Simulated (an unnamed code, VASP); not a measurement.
## AlCo in two plane-wave programs

One calculation is typed for both programs; each brings its own data sets. How far apart do they land? The cell is taken from a series of runs on this material, whose earlier steps may have relaxed, scaled, displaced or heated it; both programs get it as it stands.

Method: plane waves, with VASP 6.6.1 beside it; PBEsol, in the unnamed code.

**1. The structure**

Symmetry: P4/mmm, No. 123, tetragonal system. The conventional cell has a = 2.766 Å, b = 2.766 Å, c = 2.884 Å, α = 90.00°, β = 90.00°, γ = 90.00°. Nearest to Al lie 8 Co at 2.43 Å. Nearest to Co lie 8 Al at 2.43 Å. Farther neighbours are not listed.

**2. The unnamed code: zone-centre phonons, PBEsol**

The unnamed code runs on its PAW soft_1 files.

Second derivatives magnify differences that forces hide, and they need a tight electronic threshold.

input.yaml

```yaml
crystal:
  lattice:
    - [2.76576475, 0.0, 0.0]
    - [0.0, 2.76576475, 0.0]
    - [0.0, 0.0, 2.8844623595]
  atoms:
    - { symbol: Al, position: [0.0, 0.0, 0.0] }
    - { symbol: Co, position: [0.5, 0.5, 0.5] }
kpoints:
  mp_grid: { grid: [16, 16, 16] }
hamiltonian:
  xc: pbesol
  pseudopotentials: { kind: paw, paw: { folder: soft_1 }, xc_functional: pbe }
scf:
  occupations: { method: methfessel_paxton, width: 0.2 }
output:
  eigenvalues: true
phonons:
  method: dfpt
```

Command:

```sh
dft run input.yaml --threads 4 --pin off --max-ram 10240MiB --backend cpu --events-out ev --progress --plain --runs-dir out
```

Numbers of over 12 decimals in the logs are rounded to 6 here.

Output:

```text
zone centre: on kpoints.mp_grid the ground state, and the responses unless they are solved on pairs of k-points, stand on 729 of the mesh's 4096 k-points, reduced under 8 symmetry operations, with k and −k counted as one. Each operation leaves every solved displacement unchanged or reverses it
Engine: dft, aarch64-unknown-linux-gnu
Pseudopotentials: kind: paw
Pseudopotential: Al, paw, valence charge 3, recommended cutoff 420 eV (normal), soft_1/Al.paw
Pseudopotential: Co, paw, valence charge 17, recommended cutoff 420 eV (normal), soft_1/Co.paw
Functional definition: PBEsol
  exchange = pbesol_x
  correlation = pbesol_c
Crystal: 2 atoms, lattice volume = 22.065 Å³
Basis set: ecut = 420 eV, 453 PW (Γ), exchange–correlation on 40×40×40 points (8 copies of the dense FFT grid, shifted against one another)
Bands: 14, of which v1, the nominal top of the filled ones, is band 10 counted from 1 (9 counted from 0)
Symmetry: 16 space group operations
k-points: 729 of 4096 (irreducible under 8 space group operations)
Non-local potential: Al, projectors of the file, l = 0: 2, l = 1: 2, l = 2: 1
Non-local potential: Co, projectors of the file, l = 0: 3, l = 1: 2, l = 2: 3, l = 3: 1
PAW form: soft (Blöchl's): semilocal exchange-correlation on the pseudo side does not see the compensation charge
PAW frozen core: Al, regenerated for the run's functional, and the local potential with it (the file was generated under x = pbe(κ = 0.804, μ = 0.219515), c = pbe(β = 0.066725))
PAW frozen core: Co, regenerated for the run's functional, and the local potential with it (the file was generated under x = pbe(κ = 0.804, μ = 0.219515), c = pbe(β = 0.066725))
PAW one-centre angular grid: Al, 110 points (default); XC on 64 Gauss nodes
PAW one-centre angular grid: Co, 590 points (default); XC on 64 Gauss nodes
Initial density: superposition of atomic densities (chi_scale 0.1, normalization cell, long waves kept (reshape's long-wave potential 0.00 eV rms))
Initial wavefunctions: pseudopotential atomic-orbital guess
Functional: x = pbesol(κ = 0.804, μ = 0.123457), c = pbesol(β = 0.046)
SCF iter   1: F=—  HF=-5618.968889 eV  |F-HF|=—  |Δ(HF+E_count)|=         —  Δρ=6.77e-2  dr2=8.66e-1  ethr=3.10e-3  ⟨swp⟩=4.1  Hψ=46390  notcnv=0
preconditioner: auto → none  [metal: Δε(μ)=0.017 eV  Ē_g=8.826 eV  σ=0.200 eV  W_gap=0.07  n_scr=6 (ndim 8)  ℏωp=27.4 eV  f_vac=0.000  D(μ)=0.86/eV (n_scr^D=6)  sad-step TF]
SCF iter   2: F=—  HF=-5618.955942 eV  |F-HF|=—  |Δ(HF+E_count)|=   1.29e-2  S|Δr|=    0.00e0  Δρ=7.47e-2  dr2=1.08e0  ethr=3.10e-3  ⟨swp⟩=1.0  Hψ=16043  notcnv=0
SCF iter   3: F=—  HF=-5618.768055 eV  |F-HF|=—  |Δ(HF+E_count)|=   1.88e-1  S|Δr|=    0.00e0  Δρ=1.39e-2  dr2=3.53e-2  ethr=3.10e-3  ⟨swp⟩=2.2  Hψ=13904  notcnv=0
SCF iter   4: F=—  HF=-5618.761015 eV  |F-HF|=—  |Δ(HF+E_count)|=   7.04e-3  S|Δr|=    0.00e0  Δρ=2.74e-3  dr2=1.21e-3  ethr=1.77e-4  ⟨swp⟩=1.1  Hψ=15634  notcnv=0  defer=17
SCF iter   5: F=—  HF=-5618.760764 eV  |F-HF|=—  |Δ(HF+E_count)|=   2.51e-4  S|Δr|=    0.00e0  Δρ=2.21e-4  dr2=5.44e-6  ethr=6.04e-6  ⟨swp⟩=2.2  Hψ=12970  notcnv=0  defer=17
SCF iter   6: F=—  HF=-5618.760759 eV  |F-HF|=—  |Δ(HF+E_count)|=   5.16e-6  S|Δr|=    0.00e0  Δρ=3.03e-5  dr2=1.09e-7  ethr=2.72e-8  ⟨swp⟩=2.1  Hψ=16291  notcnv=0  defer=17
SCF iter   7: F=—  HF=-5618.760757 eV  |F-HF|=—  |Δ(HF+E_count)|=   1.74e-6  S|Δr|=    0.00e0  Δρ=5.45e-6  dr2=1.70e-9  ethr=5.47e-10  ⟨swp⟩=2.5  Hψ=17583  notcnv=0  defer=17
SCF iter   8: F=—  HF=-5618.760757 eV  |F-HF|=—  |Δ(HF+E_count)|=   1.45e-9  S|Δr|=    0.00e0  Δρ=5.94e-7  dr2=3.83e-11  ethr=8.48e-12  ⟨swp⟩=2.2  Hψ=17392  notcnv=0  defer=17
SCF iter   9: F=-5618.760757 eV  HF=-5618.760757 eV  |F-HF|=0.00e0  |Δ(HF+E_count)|=  1.09e-11  S|Δr|=    0.00e0  Δρ=1.05e-7  dr2=1.43e-12  ethr=1.00e-12  ⟨swp⟩=5.2  Hψ=42272  notcnv=0
the search or the solves at the SCF's close seem to have found levels that the self-consistency loop had missed (the run counts 5). By its estimate they hold under 1e-12 electrons; where the run keeps them, the occupations were computed again with them
SCF 1 converged in 9 iterations: F = -5618.760757 eV  dr2 = 1.43e-12
  greatest PAW one-centre occupation: 1.001 electrons in one spin orbital (limit 2), on the Co atom at site 1 (counted from 0), in its partial waves of l = 1
DFPT response loops at Γ: preconditioner auto → Kerker (q_TF=auto, 2.684 Å⁻¹) (partly filled bands, converged f_vac=0.000); β = 1.00, the filter's whole step (`scf.mixing.beta` (0.50) is not read by the response loops under this deck's `scf.mixing.preconditioner`; to damp them name `kerker` or `kerker_dos`, under which they read `scf.mixing.beta`, and type it under 1.00, their step now; both keys bind the ground state too); Broyden in place of MSR1
SCF converged after 9 iterations
Stability not checked: this state was not tested for a lower state beside it, because cold or Methfessel-Paxton smearing, or corrected tetrahedra, fill the levels in a way that the test cannot read (fill_not_monotonic; see scf.lower_state_search)
Free energy (F): -5618.760757 eV
Harris-Foulkes:  -5618.760757 eV  (|F-HF|=0.00e0)
Internal energy: -5618.759595 eV  (E = F + TS)
E sigma→0 (E₀):  -5618.760467 eV
Entropy (-TS):   -0.001162 eV (-0.581 meV/atom)
Fermi energy:    15.132919 eV
--- Per-component energies (eV) ---
  E_band       = -270.613862
  E_kinetic    = 323.982845
  E_local      = -3435.464249  (includes V_loc(G=0)·N_el)
  E_nonlocal   = 450.438095
  E_hartree    = 1554.430468
  E_xc         = -132.120922
  E_vxc        = -151.714676  (∫ρ·V_xc dr)
  E_paw        = -2000.717147  (= ΣΔE_a)
  E_vpaw       = -566.716854  (= ΣTr[D̂ρ^β])
  E_aug_tail   = -0.000018  (compensation charges beyond the density's cutoff)
  E_ewald      = -2379.516226
  E_core_change = 0.207559  (= ΣΔE_core)
  E_smearing   = -0.001162  (= −TS)
  E_closure    = 0.000000  (closes the sum)
  Σ components = -5618.760757   (vs F -5618.760757, Δ=0.00e0)
--- Band table (eV; the first three rows and the last of 729) ---
  k-point 0: bands = [... 6 lower, 12.0011, 14.2709, 14.2709, 14.4291, 20.3385, 21.8999, 21.8999, 23.8960]
  k-point 1: bands = [... 6 lower, 12.0205, 14.2351, 14.2351, 14.4327, 19.7210, 21.9996, 21.9996, 24.2177]
  k-point 2: bands = [... 6 lower, 12.0762, 14.1362, 14.1362, 14.4430, 18.5293, 22.2901, 22.2901, 24.1611]
  k-point 728: bands = [... 6 lower, 11.0224, 14.8910, 15.0508, 17.4188, 17.5801, 17.5801, 19.7696, 20.6610]
--- Phonons (Γ-DFPT): 4 representative perturbations + reference, on 729 of 4096 k-points (Σ response iterations 12) ---
  k mesh reduced under 8 symmetry operations, with k and −k counted as one. Each operation leaves every solved displacement unchanged or reverses it
  ASR residual: 5.110e-5 → 0.000e0 eV/Å²; symmetrization residual: 1.887e-6 eV/Å²
  ASR residual per site (eV/Å²): 9.65e-6 5.11e-5
  Γ frequencies (cm⁻¹): 0.00 0.00 0.00 348.87 348.87 352.94
  non-analytic LO–TO correction: not included (Born effective charges unavailable; polar crystals: no LO–TO splitting at Γ)
```

Wall time 21 s (4 threads of Arm Neoverse V2, shared host); peak memory 0.93 GiB.

(Continued in part 2 of 2.)

[Lines on the potential files, build, host, timing and source positions are cut from VASP's logs without a mark.]

[Logs are printed without paths, hosts, clocks, repeated set-up lines and the standing remarks that a program may print on its own settings, such as how far it seeks lower states.]

[Hosts, paths, dates, database ids (printed as entryN), source tags and the programs' standing remarks are cut or masked in the printed files.]

[VASP runs that did not converge can be left out without a line of their own.]
